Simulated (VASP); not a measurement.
## CrTe: what a Hubbard U does to the moments

How do the moments of CrTe change with U? The starting structure is a measured crystal structure from the Crystallography Open Database. The reference starts from ferromagnetic moments.

Method: Kohn-Sham DFT with plane waves and PAW; PBEsol, PBEsol+U (Cr d 2 eV), PBEsol+U (Cr d 4 eV) and PBEsol+U (Cr d 6 eV), in VASP 6.6.1.

## Step 1: The structure

It takes space group P6_3/mmc (No. 194, hexagonal). The conventional cell has a = 3.981 Å, b = 3.981 Å, c = 6.211 Å, α = 90.00°, β = 90.00°, γ = 120.00°. Te has 6 Cr at 2.77 Å nearest. Nearest to Cr lie 6 Te at 2.77 Å and 2 Cr at 3.11 Å. Farther neighbours and most contacts between anions are not listed.

Structure file:

```
Te Cr
1.0
     3.98100    0.00000    0.00000
    -1.99050    3.44765    0.00000
     0.00000    0.00000    6.21100
Te Cr
2 2
Direct
  0.66667 0.33333 0.75000
  0.33333 0.66667 0.25000
  0.00000 0.00000 0.50000
  0.00000 0.00000 0.00000
```

## Step 2: Run with PBEsol

PBEsol restores the gradient expansion of exchange and is tuned for the cells of solids.

File INCAR:

```
SYSTEM = CrTe
PREC = Accurate
ENCUT = 400
EDIFF = 1E-07
NELM = 200
ISMEAR = 0
SIGMA = 0.05
LREAL = .FALSE.
ALGO = Normal
GGA = PS
NBANDS = 31
ISPIN = 2
MAGMOM = 0 0 3.6 3.6
LASPH = .TRUE.
LMAXMIX = 4
LORBIT = 11
LWAVE = .FALSE.
LCHARG = .FALSE.
KPAR = 8
```

File POSCAR:

```
CrTe
1.0
    3.9810000000      0.0000000000      0.0000000000
   -1.9905000000      3.4476471325      0.0000000000
    0.0000000000      0.0000000000      6.2110000000
Te Cr
2 2
Direct
    0.6666666667      0.3333333333      0.7500000000
    0.3333333333      0.6666666667      0.2500000000
    0.0000000000      0.0000000000      0.5000000000
    0.0000000000      0.0000000000      0.0000000000
```

File KPOINTS:

```
Automatic mesh
0
Gamma
10 10 6
0 0 0
```

PAW data sets: Te and Cr_pv (PBE family, release 64).

Command:

```console
$ mpirun -np 8 vasp_std
```

What it wrote:

```text
[banner, memory and clock lines left out]
running    8 mpi-ranks, on    1 nodes
 distrk:  each k-point on    1 cores,    8 groups
 distr:  one band on    1 cores,    1 groups

 POSCAR found type information on POSCAR TeCr
 POSCAR found :  2 types and       4 ions
|                                                                             |
|           W    W    AA    RRRRR   N    N  II  N    N   GGGG   !!!           |
|           W    W   A  A   R    R  NN   N  II  NN   N  G    G  !!!           |
|           W    W  A    A  R    R  N N  N  II  N N  N  G       !!!           |
|           W WW W  AAAAAA  RRRRR   N  N N  II  N  N N  G  GGG   !            |
|           WW  WW  A    A  R   R   N   NN  II  N   NN  G    G                |
|           W    W  A    A  R    R  N    N  II  N    N   GGGG   !!!           |
|                                                                             |
|     For optimal performance we recommend to set                             |
|       NCORE = 2 up to number-of-cores-per-socket                            |
|     NCORE specifies how many cores store one orbital (NPAR=cpu/NCORE).      |
|     This setting can greatly improve the performance of VASP for DFT.       |
|     The default, NCORE=1 might be grossly inefficient on modern             |
|     multi-core architectures or massively parallel machines. Do your        |
|     Unfortunately you need to use the default for GW and RPA                |
|     calculations (for HF NCORE is supported but not extensively tested      |
|     yet).                                                                   |
|                                                                             |

|                                                                             |
|               ----> ADVICE to this user running VASP <----                  |
|                                                                             |
|     You enforced a specific xc type in the INCAR file but a different       |
|     [... a line on the potential file left out ...]
|     I HOPE YOU KNOW WHAT YOU ARE DOING!                                     |
|                                                                             |

 LDA part: xc-table for (Slater+PW92), standard interpolation
 POSCAR, INCAR and KPOINTS ok, starting setup
 FFT: planning ... GRIDC
 FFT: planning ... GRID_SOFT
 FFT: planning ... GRID
 WAVECAR not read
 entering main loop
       N       E                     dE             d eps       ncg     rms          rms(c)
DAV:   1     0.276686335166E+03    0.27669E+03   -0.15758E+04  7696   0.907E+02
DAV:   2    -0.137064898735E+02   -0.29039E+03   -0.27651E+03  7336   0.292E+02
DAV:   3    -0.278432055791E+02   -0.14137E+02   -0.13885E+02  8411   0.709E+01
DAV:   4    -0.281325236337E+02   -0.28932E+00   -0.28885E+00  8277   0.948E+00
DAV:   5    -0.281435722538E+02   -0.11049E-01   -0.11037E-01  9689   0.175E+00    0.141E+01
DAV:   6    -0.276926142995E+02    0.45096E+00   -0.94048E+00  7714   0.273E+01    0.116E+01
DAV:   7    -0.272770236246E+02    0.41559E+00   -0.22492E+00  7686   0.150E+01    0.481E+00
DAV:   8    -0.272876085671E+02   -0.10585E-01   -0.10985E-01  8034   0.149E+00    0.313E+00
DAV:   9    -0.272848085980E+02    0.28000E-02   -0.15780E-02  9011   0.673E-01    0.106E+00
DAV:  10    -0.272878310522E+02   -0.30225E-02   -0.44768E-03  8057   0.464E-01    0.580E-01
DAV:  11    -0.272880964925E+02   -0.26544E-03   -0.16266E-03  8311   0.245E-01    0.192E-01
DAV:  12    -0.272882083009E+02   -0.11181E-03   -0.24715E-04  8394   0.889E-02    0.902E-02
DAV:  13    -0.272882235903E+02   -0.15289E-04   -0.39218E-05  9015   0.450E-02    0.159E-02
DAV:  14    -0.272882252866E+02   -0.16963E-05   -0.51098E-06  8125   0.107E-02    0.715E-03
DAV:  15    -0.272882249563E+02    0.33029E-06   -0.16734E-06  8149   0.102E-02    0.389E-03
DAV:  16    -0.272882246830E+02    0.27332E-06   -0.65738E-08  5232   0.157E-03    0.203E-03
DAV:  17    -0.272882248708E+02   -0.18776E-06   -0.23173E-08  4575   0.995E-04    0.513E-04
DAV:  18    -0.272882247902E+02    0.80557E-07   -0.59740E-09  4207   0.529E-04
   1 F= -.27288225E+02 E0= -.27286085E+02  d E =-.427864E-02  mag=     7.0956
```

Wall time 36 s (8 MPI ranks of Intel Xeon Platinum 8488C (Sapphire Rapids), shared host); peak memory 2.5 GiB.

The logs omit lines about the potential files and the build; timing stands in the text.

OUTCAR, selected parts (step 2):

```text
ion  position               nearest neighbor table
   1  0.667  0.333  0.750-   3 2.77   4 2.77   3 2.77   4 2.77   3 2.77   4 2.77
   2  0.333  0.667  0.250-   3 2.77   4 2.77   3 2.77   4 2.77   3 2.77   4 2.77
   3  0.000  0.000  0.500-   1 2.77   2 2.77   1 2.77   2 2.77   1 2.77   2 2.77   4 3.11   4 3.11

  LATTYP: Found a hexagonal cell.
 ALAT       =     3.9810000000
 C/A-ratio  =     1.5601607636

 Subroutine GETGRP returns: Found 24 space group operations
 (whereof 12 operations were pure point group operations)

The static configuration has the point symmetry D_3d.
 The point group associated with its full space group is D_6h.

 Found     56 irreducible k-points:

   k-points           NKPTS =     56   k-points in BZ     NKDIM =     56   number of bands    NBANDS=     31

   dimension x,y,z NGX =    28 NGY =   28 NGZ =   42
   dimension x,y,z NGXF=    56 NGYF=   56 NGZF=   84

   ENCUT  =  400.0 eV  29.40 Ry    5.42 a.u.   6.49  6.49 10.13*2*pi/ulx,y,z

   NELECT =      36.0000    total number of electrons

 k-points in reciprocal lattice and weights: Automatic mesh
   0.00000000  0.00000000  0.00000000       0.002
   0.10000000  0.00000000  0.00000000       0.010
   0.20000000  0.00000000  0.00000000       0.010
   0.30000000  0.00000000  0.00000000       0.010
   0.40000000  0.00000000  0.00000000       0.010
   0.50000000  0.00000000  0.00000000       0.005
   0.10000000  0.10000000  0.00000000       0.010
   0.20000000  0.10000000  0.00000000       0.020
   0.30000000  0.10000000  0.00000000       0.020
[...]
0.40000000  0.20000000  0.50000000       0.010
   0.30000000  0.30000000  0.50000000       0.010

 average (electrostatic) potential at core
       1 -86.2073       2 -86.2073       3 -67.3359       4 -67.3359

 E-fermi :   8.6843

 spin component 1
 k-point     1 :       0.0000    0.0000    0.0000
  band No.  band energies     occupation
    ...
     18       7.5094      1.00000
     19       7.6341      1.00000
     20       7.6341      1.00000
     21       8.2478      1.00000
     22       8.5631      0.99969
     23      10.7084      0.00000
     24      10.7084      0.00000
     25      11.0628      0.00000
     26      11.8447      0.00000
     27      13.5926      0.00000
    ...

 k-point     2 :       0.1000    0.0000    0.0000
  band No.  band energies     occupation
    ...
     18       7.4028      1.00000
     19       7.5062      1.00000
     20       7.7112      1.00000
     21       8.5415      0.99997
     22       8.6781      0.56877
     23       9.9277      0.00000
     24      10.5839      0.00000
     25      11.8775      0.00000
     26      12.5531      0.00000
     27      13.5804      0.00000
    ...

 k-point     3 :       0.2000    0.0000    0.0000
  band No.  band energies     occupation
    ...
     17       7.2254      1.00000
     18       7.3091      1.00000
     19       7.4988      1.00000
     20       7.6865      1.00000
     21       8.4586      1.00000
     22       9.1633      0.00000
     23       9.3242      0.00000
     24      10.5029      0.00000
     25      12.1286      0.00000
     26      13.3209      0.00000
    ...

 k-point     4 :       0.3000    0.0000    0.0000
  band No.  band energies     occupation
    ...
     18       7.2352      1.00000
     19       7.4613      1.00000
     20       7.4920      1.00000
     21       8.2372      1.00000
     22       8.6395      0.89727
     23       9.6047      0.00000
     24      10.6175      0.00000
     25      11.9661      0.00000
     26      12.5158      0.00000
     27      13.0071      0.00000
    ...

 k-point     5 :       0.4000    0.0000    0.0000
  band No.  band energies     occupation
    ...
     18       7.2015      1.00000
     19       7.2198      1.00000
     20       7.4923      1.00000
     21       7.8378      1.00000
     22       8.4328      1.00000
     23       9.4665      0.00000
     24      10.7676      0.00000
     25      11.8125      0.00000
     26      12.4992      0.00000
     27      12.5846      0.00000
    ...

 k-point     6 :       0.5000    0.0000    0.0000
  band No.  band energies     occupation
    ...
     18       7.1831      1.00000
     19       7.2599      1.00000
     20       7.4964      1.00000
     21       7.6074      1.00000
     22       8.4034      1.00000
     23       9.3841      0.00000
     24      10.8290      0.00000
     25      11.7424      0.00000
     26      12.3209      0.00000
     27      12.7445      0.00000
    ...

  Total        0.1125904      0.1125904     -1.2695423      0.0000000      0.0000000      0.0000000
  in kB        2.1160972      2.1160972    -23.8605942      0.0000000      0.0000000      0.0000000
  external PRESSURE =      -6.5427999 kB  Pullay stress =       0.0000000 kB

  energy-cutoff  :      400.00
  volume of cell :       85.25
      direct lattice vectors                 reciprocal lattice vectors
     3.981000000  0.000000000  0.000000000     0.251193168  0.145026443  0.000000000
    -1.990500000  3.447647133  0.000000000     0.000000000  0.290052886  0.000000000
     0.000000000  0.000000000  6.211000000     0.000000000  0.000000000  0.161004669

 POSITION                                       TOTAL-FORCE (eV/Angst)
 -----------------------------------------------------------------------------------
      1.99050      1.14922      4.65825        -0.000000     -0.000000      0.000000
     -0.00000      2.29843      1.55275         0.000000      0.000000      0.000000
      0.00000      0.00000      3.10550        -0.000000     -0.000000      0.000000
      0.00000      0.00000      0.00000        -0.000000     -0.000000      0.000000
 -----------------------------------------------------------------------------------
    total drift:                               -0.000000      0.000000      0.000000

  FREE ENERGIE OF THE ION-ELECTRON SYSTEM (eV)
  ---------------------------------------------------
  free  energy   TOTEN  =       -27.2882247902 eV

  energy  without entropy=      -27.2839461469  energy(sigma->0) =      -27.28608547

 total charge
# of ion       s       p       d       tot
------------------------------------------
    1        1.352   2.041   0.062   3.455
    2        1.352   2.041   0.062   3.455
    3        0.233   6.190   4.209  10.631
    4        0.233   6.190   4.209  10.631
--------------------------------------------------
tot          3.169  16.462   8.542  28.173

 magnetization (x)
# of ion       s       p       d       tot
------------------------------------------
    1        0.005  -0.126   0.023  -0.097
    2        0.005  -0.126   0.023  -0.097
    3        0.040   0.033   3.272   3.345
    4        0.040   0.033   3.272   3.345
--------------------------------------------------
tot          0.090  -0.185   6.590   6.495

[... 6 further parts left out ...]
```

The PAW data sets were made with PBE, which is usual practice but a small mismatch for other functionals.

PBEsol: the moments inside the Cr spheres have a mean size of 3.35 μB, and the cell carries 7.10 μB, with no gap.

## Step 3: Run with PBEsol+U (Cr d 2 eV)

The U is chosen by hand, not computed for this crystal, and pushes the named shell towards whole occupations. Against step 2 the input has LDAU = .TRUE., LDAUTYPE = 2, LDAUL = -1 2, LDAUU = 0 2, LDAUJ = 0 0 and LDAUPRINT = 1.

INCAR, as its differences from that of step 2:

```diff
@@ -13,2 +13,8 @@
 MAGMOM = 0 0 3.6 3.6
+LDAU = .TRUE.
+LDAUTYPE = 2
+LDAUL = -1 2
+LDAUU = 0 2
+LDAUJ = 0 0
+LDAUPRINT = 1
 LASPH = .TRUE.
```

POSCAR is that of step 2.

KPOINTS is that of step 2.

Command:

```console
$ mpirun -np 8 vasp_std
```

What it wrote:

```text
[banner, memory and clock lines left out]
running    8 mpi-ranks, on    1 nodes
[...]
[... a notice as in an earlier step ...]

 [... a notice as in an earlier step ...]

 LDA part: xc-table for (Slater+PW92), standard interpolation
 POSCAR, INCAR and KPOINTS ok, starting setup
[...]
entering main loop
       N       E                     dE             d eps       ncg     rms          rms(c)
DAV:   1     0.280796768883E+03    0.28080E+03   -0.15758E+04  7704   0.907E+02
DAV:   2    -0.100918657656E+02   -0.29089E+03   -0.27699E+03  7322   0.292E+02
DAV:   3    -0.242582116098E+02   -0.14166E+02   -0.13917E+02  8451   0.710E+01
DAV:   4    -0.245498960638E+02   -0.29168E+00   -0.29117E+00  8249   0.951E+00
[...]
DAV:  14    -0.250073270418E+02   -0.17529E-05   -0.74141E-06  7834   0.139E-02    0.106E-02
DAV:  15    -0.250073263716E+02    0.67016E-06   -0.84244E-07  8382   0.590E-03    0.609E-03
DAV:  16    -0.250073263475E+02    0.24102E-07   -0.15911E-07  6380   0.273E-03
   1 F= -.25007326E+02 E0= -.25006826E+02  d E =-.100055E-02  mag=     7.9158
```

Elapsed: 35 s, on 8 MPI ranks; peak memory 2.5 GiB; 3.5 min of CPU time.

From OUTCAR (step 3):

```text
  Total        3.0821383      3.0821383      2.6704714     -0.0000000      0.0000000      0.0000000
  in kB       57.9276871     57.9276871     50.1905548     -0.0000000      0.0000000      0.0000000
  external PRESSURE =      55.3486430 kB  Pullay stress =       0.0000000 kB

 POSITION                                       TOTAL-FORCE (eV/Angst)
 -----------------------------------------------------------------------------------
      1.99050      1.14922      4.65825         0.000000     -0.000000      0.000000
     -0.00000      2.29843      1.55275        -0.000000      0.000000      0.000000
      0.00000      0.00000      3.10550         0.000000      0.000000      0.000000
      0.00000      0.00000      0.00000         0.000000      0.000000      0.000000
 -----------------------------------------------------------------------------------
    total drift:                               -0.000000      0.000000      0.000000

  FREE ENERGIE OF THE ION-ELECTRON SYSTEM (eV)
  ---------------------------------------------------
  free  energy   TOTEN  =       -25.0073263475 eV

  energy  without entropy=      -25.0063257925  energy(sigma->0) =      -25.00682607

 magnetization (x)
# of ion       s       p       d       tot
------------------------------------------
    1        0.007  -0.176   0.027  -0.142
    2        0.007  -0.176   0.027  -0.142
    3        0.043   0.038   3.698   3.778
    4        0.043   0.038   3.698   3.778
--------------------------------------------------
tot          0.099  -0.276   7.450   7.273

[... 2 parts as in an earlier step ...]

[... 1 further part left out ...]
[key lines of the parts left out:]
E-fermi :   8.7285
```

PBEsol+U (Cr d 2 eV): the moments inside the Cr spheres have a mean size of 3.78 μB, and the cell carries 7.92 μB, with no gap.

## Step 4: Run with PBEsol+U (Cr d 4 eV)

Against step 2 the input has LDAU = .TRUE., LDAUTYPE = 2, LDAUL = -1 2, LDAUU = 0 4, LDAUJ = 0 0 and LDAUPRINT = 1.

INCAR, as its differences from that of step 3:

```diff
@@ -16,3 +16,3 @@
 LDAUL = -1 2
-LDAUU = 0 2
+LDAUU = 0 4
 LDAUJ = 0 0
```

POSCAR is that of step 3.

KPOINTS is that of step 3.

Command:

```console
$ mpirun -np 8 vasp_std
```

What it wrote:

```text
[... set-up lines as in an earlier step ...]
 entering main loop
       N       E                     dE             d eps       ncg     rms          rms(c)
DAV:   1     0.284845394969E+03    0.28485E+03   -0.15758E+04  7704   0.907E+02
DAV:   2    -0.658197349631E+01   -0.29143E+03   -0.27771E+03  7315   0.292E+02
DAV:   3    -0.207620308934E+02   -0.14180E+02   -0.13940E+02  8467   0.711E+01
DAV:   4    -0.210551347190E+02   -0.29310E+00   -0.29262E+00  8228   0.953E+00
[...]
DAV:  14    -0.230751823501E+02   -0.26043E-05   -0.44218E-06  8060   0.136E-02    0.180E-02
DAV:  15    -0.230751825314E+02   -0.18125E-06   -0.25157E-06  8027   0.878E-03    0.803E-03
DAV:  16    -0.230751824979E+02    0.33449E-07   -0.44710E-07  8481   0.406E-03
   1 F= -.23075182E+02 E0= -.23074484E+02  d E =-.139780E-02  mag=     7.9998
```

The job ended after 37 s (8 MPI ranks; peak memory 2.5 GiB; 3.8 min of CPU time).

[end of part 1 of 2]

[Lines on the potential files, build, host, timing and source positions are cut from VASP's logs without a mark.]

[Logs are printed without paths, hosts, clocks, repeated set-up lines and the standing remarks that a program may print on its own settings, such as how far it seeks lower states.]

[Hosts, paths, dates, database ids (printed as entryN), source tags and the programs' standing remarks are cut or masked in the printed files.]
